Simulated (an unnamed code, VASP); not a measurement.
# CeN in two plane-wave programs

Aim: how closely do two programs agree when they are given the same cell, functional and k mesh? The cell is taken from a series of VASP runs on this material, whose earlier steps may have relaxed, scaled or displaced it; both programs get it as it stands.

Method: plane waves, with VASP 6.6.1 beside it; zone-centre phonons at PBEsol, in the unnamed code.

**1. Starting point**

It takes space group Fm-3m (No. 225, cubic). The conventional cell has a = 4.989 Å, b = 4.989 Å, c = 4.989 Å, α = 90.00°, β = 90.00°, γ = 90.00°. Nearest to Ce lie 6 N at 2.49 Å. Nearest to N lie 6 Ce at 2.49 Å. Farther neighbours and most contacts between anions are not listed.

As a file:

```cif
data_structure
_symmetry_space_group_name_H-M 'P 1'
_symmetry_Int_Tables_number 1
_cell_length_a 3.5276
_cell_length_b 3.5276
_cell_length_c 3.5276
_cell_angle_alpha 60.000
_cell_angle_beta 60.000
_cell_angle_gamma 60.000
_cell_volume 31.04
loop_
_atom_site_label
_atom_site_type_symbol
_atom_site_fract_x
_atom_site_fract_y
_atom_site_fract_z
_atom_site_occupancy
Ce1 Ce 0.00000 0.00000 0.00000 1
N2 N 0.50000 0.50000 0.50000 1
```

**2. VASP: zone-centre phonons, PBEsol**

Second derivatives magnify differences that forces hide, and they need a tight electronic threshold.

Lines of VASP's logs that name or quote its potential files are left out.

Contents of INCAR:

```
SYSTEM = CeN
PREC = Accurate
ENCUT = 560
EDIFF = 1E-08
NELM = 100
ISMEAR = 0
SIGMA = 0.05
LREAL = .FALSE.
ALGO = Normal
GGA = PS
NBANDS = 14
LASPH = .TRUE.
LORBIT = 11
LWAVE = .FALSE.
LCHARG = .FALSE.
KPAR = 4
IBRION = 8
ISIF = 2
```

Contents of POSCAR:

```
CeN
1.0
    0.0000000000      2.4943971911      2.4943971911
    2.4943971911      0.0000000000      2.4943971911
    2.4943971911      2.4943971911      0.0000000000
Ce N
1 1
Direct
    0.0000000000      0.0000000000      0.0000000000
    0.5000000000      0.5000000000      0.5000000000
```

Contents of KPOINTS:

```
Automatic mesh
0
Gamma
14 14 14
0 0 0
```

PAW data sets: Ce and N (PBE family, release 64).

Launch:

```sh
mpirun -np 4 vasp_std
```

Numbers of over 12 decimals in the logs are rounded to 6 here.

Output:

```text
[banner, memory and clock lines left out]
running    4 mpi-ranks, on    1 nodes
 distrk:  each k-point on    1 cores,    4 groups
 distr:  one band on    1 cores,    1 groups

 POSCAR found type information on POSCAR CeN
 POSCAR found :  2 types and       2 ions
|                                                                             |
|               ----> ADVICE to this user running VASP <----                  |
|                                                                             |
|     You enforced a specific xc type in the INCAR file but a different       |
|     [... a line on the potential file left out ...]
|     I HOPE YOU KNOW WHAT YOU ARE DOING!                                     |
|                                                                             |

 LDA part: xc-table for (Slater+PW92), standard interpolation
 POSCAR, INCAR and KPOINTS ok, starting setup
 FFT: planning ... GRIDC
 FFT: planning ... GRID_SOFT
 FFT: planning ... GRID
 WAVECAR not read
 entering main loop
       N       E                     dE             d eps       ncg     rms          rms(c)
DAV:   1     0.139119764455E+03    0.13912E+03   -0.76208E+03  2944   0.164E+03
DAV:   2    -0.347931513627E-01   -0.13915E+03   -0.12673E+03  3800   0.242E+02
DAV:   3    -0.205170510011E+02   -0.20482E+02   -0.19169E+02  4206   0.112E+02
DAV:   4    -0.215971502323E+02   -0.10801E+01   -0.87149E+00  4340   0.212E+01
DAV:   5    -0.216637441307E+02   -0.66594E-01   -0.66423E-01  4636   0.484E+00    0.195E+01
DAV:   6    -0.205690343557E+02    0.10947E+01   -0.62221E+01  4364   0.459E+01    0.163E+01
DAV:   7    -0.190844115053E+02    0.14846E+01   -0.50567E+01  4796   0.614E+01    0.109E+01
DAV:   8    -0.186497265923E+02    0.43468E+00   -0.11588E+00  4132   0.905E+00    0.714E+00
DAV:   9    -0.183692694979E+02    0.28046E+00   -0.43059E+00  4448   0.149E+01    0.291E+00
DAV:  10    -0.183413993418E+02    0.27870E-01   -0.18201E-01  4724   0.345E+00    0.162E+00
DAV:  11    -0.183821804310E+02   -0.40781E-01   -0.99139E-02  4690   0.243E+00    0.293E+00
DAV:  12    -0.183352534595E+02    0.46927E-01   -0.73576E-01  4646   0.667E+00    0.110E+00
DAV:  13    -0.183295748029E+02    0.56787E-02   -0.35371E-02  4428   0.161E+00    0.399E-01
DAV:  14    -0.183297386794E+02   -0.16388E-03   -0.10240E-03  4894   0.302E-01    0.246E-01
DAV:  15    -0.183294292934E+02    0.30939E-03   -0.21038E-03  4590   0.371E-01    0.458E-02
DAV:  16    -0.183294326172E+02   -0.33238E-05   -0.43797E-05  4322   0.654E-02    0.116E-02
DAV:  17    -0.183294323425E+02    0.27465E-06   -0.10077E-05  5132   0.176E-02    0.823E-03
DAV:  18    -0.183294320233E+02    0.31923E-06   -0.79598E-07  4610   0.731E-03    0.508E-03
DAV:  19    -0.183294318524E+02    0.17093E-06   -0.11842E-06  4746   0.851E-03    0.100E-03
DAV:  20    -0.183294318265E+02    0.25919E-07   -0.79035E-08  4758   0.208E-03    0.959E-05
DAV:  21    -0.183294318244E+02    0.20993E-08   -0.13292E-09  2296   0.350E-04
   1 F= -.18329432E+02 E0= -.18327959E+02  d E =-.294543E-02
 Linear response reoptimize wavefunctions to high precision
DAV:   1    -0.183294318167E+02    0.76284E-08   -0.97838E-10  2538   0.220E-04
DAV:   2    -0.183294318167E+02   -0.68212E-11   -0.30319E-10  2134   0.189E-04
 Linear response DOF=           2
 Linear response progress:
  Degree of freedom:   1/  2
       N       E                     dE             d eps       ncg     rms          rms(c)
RMM:   1    -0.320296288797E+00   -0.32030E+00   -0.20998E-01 12874   0.894E+00
RMM:   2    -0.320938289334E+00   -0.64200E-03   -0.71756E-02 13465   0.218E+00    0.203E-01
RMM:   3    -0.322257424526E+00   -0.13191E-02   -0.22280E-02 15698   0.753E-01    0.805E-02
RMM:   4    -0.323170041648E+00   -0.91262E-03   -0.47647E-03 16691   0.353E-01    0.400E-02
RMM:   5    -0.323967820677E+00   -0.79778E-03   -0.35859E-03 17414   0.222E-01    0.455E-02
RMM:   6    -0.324145623937E+00   -0.17780E-03   -0.15894E-03 17877   0.152E-01    0.833E-02
RMM:   7    -0.324849894445E+00   -0.70427E-03   -0.10742E-03 16861   0.120E-01    0.439E-02
RMM:   8    -0.325045057853E+00   -0.19516E-03   -0.59440E-04 18307   0.849E-02    0.418E-02
RMM:   9    -0.325157893600E+00   -0.11284E-03   -0.43229E-04 18660   0.646E-02    0.430E-02
RMM:  10    -0.325291405668E+00   -0.13351E-03   -0.26945E-04 17764   0.525E-02    0.337E-02
RMM:  11    -0.325637811490E+00   -0.34641E-03   -0.17839E-04 17287   0.535E-02    0.121E-02
RMM:  12    -0.325432588939E+00    0.20522E-03   -0.11210E-04 15443   0.414E-02    0.248E-02
RMM:  13    -0.325528225729E+00   -0.95637E-04   -0.12341E-04 17365   0.329E-02    0.157E-02
RMM:  14    -0.325542775975E+00   -0.14550E-04   -0.69574E-05 18622   0.256E-02    0.171E-02
[...]
RMM:  21    -0.325722481159E+00   -0.42864E-05   -0.14425E-05 18071   0.782E-03    0.392E-03
RMM:  22    -0.325721857036E+00    0.62412E-06   -0.89731E-06 18613   0.657E-03    0.475E-03
RMM:  23    -0.325722541886E+00   -0.68485E-06   -0.84233E-06 18749   0.560E-03    0.536E-03
RMM:  24    -0.325723452734E+00   -0.91085E-06   -0.57249E-06 18549   0.479E-03    0.576E-03
RMM:  25    -0.325721908858E+00    0.15439E-05   -0.54623E-06 16725   0.413E-03    0.644E-03
RMM:  26    -0.325722182854E+00   -0.27400E-06   -0.37009E-06 18577   0.356E-03    0.679E-03
RMM:  27    -0.325721542430E+00    0.64042E-06   -0.35154E-06 16877   0.309E-03    0.719E-03
RMM:  28    -0.325722176379E+00   -0.63395E-06   -0.26168E-06 17124   0.270E-03    0.737E-03
 first order change of Fermi-energy   0.87976E-04
 force on displaced ion       1 direction 1 :  -4.670   0.000   0.000
 Linear response progress:
  Degree of freedom:   2/  2
       N       E                     dE             d eps       ncg     rms          rms(c)
RMM:   1    -0.234426599397E+00   -0.23443E+00    0.67090E-02 15494   0.271E+00
RMM:   2    -0.227985954731E+00    0.64406E-02   -0.16580E-02 12044   0.977E-01    0.114E-01
RMM:   3    -0.229954407491E+00   -0.19685E-02   -0.82690E-03 14238   0.337E-01    0.755E-02
RMM:   4    -0.231504785382E+00   -0.15504E-02   -0.13205E-03 13333   0.226E-01    0.227E-02
RMM:   5    -0.231204321179E+00    0.30046E-03   -0.24643E-04 14757   0.765E-02    0.172E-02
RMM:   6    -0.231352569324E+00   -0.14825E-03   -0.68748E-05 15979   0.342E-02    0.361E-03
RMM:   7    -0.231380605363E+00   -0.28036E-04   -0.12753E-05 16795   0.143E-02    0.490E-03
RMM:   8    -0.231400591143E+00   -0.19986E-04   -0.28083E-06 17026   0.769E-03    0.258E-03
RMM:   9    -0.231423206353E+00   -0.22615E-04   -0.48809E-07 17314   0.521E-03    0.178E-03
RMM:  10    -0.231408214088E+00    0.14992E-04   -0.16304E-06 16754   0.383E-03    0.574E-04
RMM:  11    -0.231406481354E+00    0.17327E-05   -0.92194E-07 18470   0.193E-03    0.434E-04
RMM:  12    -0.231404581864E+00    0.18995E-05   -0.13922E-06 18002   0.115E-03    0.374E-04
RMM:  13    -0.231404725219E+00   -0.14335E-06   -0.37894E-07 18505   0.798E-04    0.181E-04
RMM:  14    -0.231405253895E+00   -0.52868E-06   -0.57205E-07 18363   0.604E-04    0.355E-05
RMM:  15    -0.231405207276E+00    0.46618E-07   -0.15949E-07 18853   0.438E-04    0.444E-05
RMM:  16    -0.231405278141E+00   -0.70865E-07   -0.15461E-07 18563   0.348E-04    0.179E-05
RMM:  17    -0.231405324440E+00   -0.46299E-07   -0.77439E-08 18520   0.295E-04    0.115E-05
RMM:  18    -0.231405257272E+00    0.67168E-07   -0.83479E-08 18243   0.252E-04    0.736E-06
RMM:  19    -0.231405264686E+00   -0.74141E-08   -0.49289E-08 18585   0.223E-04    0.178E-06
 first order change of Fermi-energy  -0.20718E-03
 force on displaced ion       2 direction 1 :  -4.634   0.000   0.000
 Linear response finished
```

Hardware: 4 MPI ranks of AMD EPYC 9R14 (Zen 4), shared host.

Parts of OUTCAR (step 2):

```text
ion  position               nearest neighbor table
   1  0.000  0.000  0.000-
   2  0.500  0.500  0.500-

  LATTYP: Found a face centered cubic cell.
 ALAT       =     4.9887943822

 Subroutine GETGRP returns: Found 48 space group operations
 (whereof 48 operations were pure point group operations)

The static configuration has the point symmetry O_h .

 Found    104 irreducible k-points:

   k-points           NKPTS =    104   k-points in BZ     NKDIM =    104   number of bands    NBANDS=     14

   dimension x,y,z NGX =    28 NGY =   28 NGZ =   28
   dimension x,y,z NGXF=    56 NGYF=   56 NGZF=   56

   ENCUT  =  560.0 eV  41.16 Ry    6.42 a.u.   6.81  6.81  6.81*2*pi/ulx,y,z

   NELECT =      17.0000    total number of electrons

 k-points in reciprocal lattice and weights: Automatic mesh
   0.00000000  0.00000000  0.00000000       0.000
   0.07142857  0.00000000  0.00000000       0.003
   0.14285714  0.00000000  0.00000000       0.003
   0.21428571  0.00000000  0.00000000       0.003
   0.28571429  0.00000000  0.00000000       0.003
   0.35714286  0.00000000  0.00000000       0.003
   0.42857143  0.00000000  0.00000000       0.003
   0.50000000  0.00000000  0.00000000       0.001
   0.07142857  0.07142857  0.00000000       0.002
[...]
-0.28571429  0.42857143  0.21428571       0.009
  -0.28571429  0.50000000  0.21428571       0.004

 average (electrostatic) potential at core
       1 -74.8073       2 -59.0363

  Total       -0.0018284     -0.0018284     -0.0018284      0.0000000     -0.0000000     -0.0000000
  in kB       -0.0943754     -0.0943754     -0.0943754      0.0000000     -0.0000000     -0.0000000
  external PRESSURE =      -0.0943754 kB  Pullay stress =       0.0000000 kB

  energy-cutoff  :      560.00
  volume of cell :       31.04
      direct lattice vectors                 reciprocal lattice vectors
     0.000000000  2.494397191  2.494397191    -0.200449231  0.200449231  0.200449231
     2.494397191  0.000000000  2.494397191     0.200449231 -0.200449231  0.200449231
     2.494397191  2.494397191  0.000000000     0.200449231  0.200449231 -0.200449231

 POSITION                                       TOTAL-FORCE (eV/Angst)
 -----------------------------------------------------------------------------------
      0.00000      0.00000      0.00000         0.000000     -0.000000      0.000000
      2.49440      2.49440      2.49440        -0.000000      0.000000     -0.000000
 -----------------------------------------------------------------------------------
    total drift:                                0.000000      0.000000      0.000000

 Eigenvectors and eigenvalues of the dynamical matrix
 ----------------------------------------------------

   1 f  =    9.436044 THz    59.288414 2PiTHz  314.752551 cm-1    39.024325 meV
             X         Y         Z           dx          dy          dz
      0.000000  0.000000  0.000000     0.000000    0.000000   -0.302454
      2.494397  2.494397  2.494397     0.000000    0.000000    0.953164

   2 f  =    9.436044 THz    59.288414 2PiTHz  314.752551 cm-1    39.024325 meV
             X         Y         Z           dx          dy          dz
      0.000000  0.000000  0.000000    -0.213867   -0.213867   -0.000000
      2.494397  2.494397  2.494397     0.673989    0.673989   -0.000000

   3 f  =    9.436044 THz    59.288414 2PiTHz  314.752551 cm-1    39.024325 meV
             X         Y         Z           dx          dy          dz
      0.000000  0.000000  0.000000    -0.213867    0.213867    0.000000
      2.494397  2.494397  2.494397     0.673989   -0.673989    0.000000

   4 f/i=    0.010346 THz     0.065008 2PiTHz    0.345114 cm-1     0.042789 meV
             X         Y         Z           dx          dy          dz
      0.000000  0.000000  0.000000     0.005749   -0.236979    0.923217
      2.494397  2.494397  2.494397     0.001824   -0.075197    0.292951

   5 f/i=    0.010346 THz     0.065008 2PiTHz    0.345114 cm-1     0.042789 meV
             X         Y         Z           dx          dy          dz
      0.000000  0.000000  0.000000     0.952476   -0.033199   -0.014453
      2.494397  2.494397  2.494397     0.302236   -0.010535   -0.004586

   6 f/i=    0.010346 THz     0.065008 2PiTHz    0.345114 cm-1     0.042789 meV
             X         Y         Z           dx          dy          dz
      0.000000  0.000000  0.000000    -0.035750   -0.922638   -0.236608
      2.494397  2.494397  2.494397    -0.011344   -0.292767   -0.075079

 ELASTIC MODULI CONTR FROM IONIC RELAXATION (kBar)
 Direction    XX          YY          ZZ          XY          YZ          ZX
 --------------------------------------------------------------------------------
 XX           0.0000      0.0000      0.0000      0.0000      0.0000      0.0000
 YY           0.0000      0.0000      0.0000      0.0000      0.0000      0.0000
 ZZ           0.0000      0.0000      0.0000      0.0000      0.0000      0.0000
 XY           0.0000      0.0000      0.0000      0.0000      0.0000      0.0000
 YZ           0.0000      0.0000      0.0000      0.0000      0.0000      0.0000
 ZX           0.0000      0.0000      0.0000      0.0000      0.0000      0.0000
 --------------------------------------------------------------------------------
```

(Continued in part 2 of 2.)

[Lines on the potential files, build, host, timing and source positions are cut from VASP's logs without a mark.]

[Logs are printed without paths, hosts, clocks, repeated set-up lines and the standing remarks that a program may print on its own settings, such as how far it seeks lower states.]

[Hosts, paths, dates, database ids (printed as entryN), source tags and the programs' standing remarks are cut or masked in the printed files.]
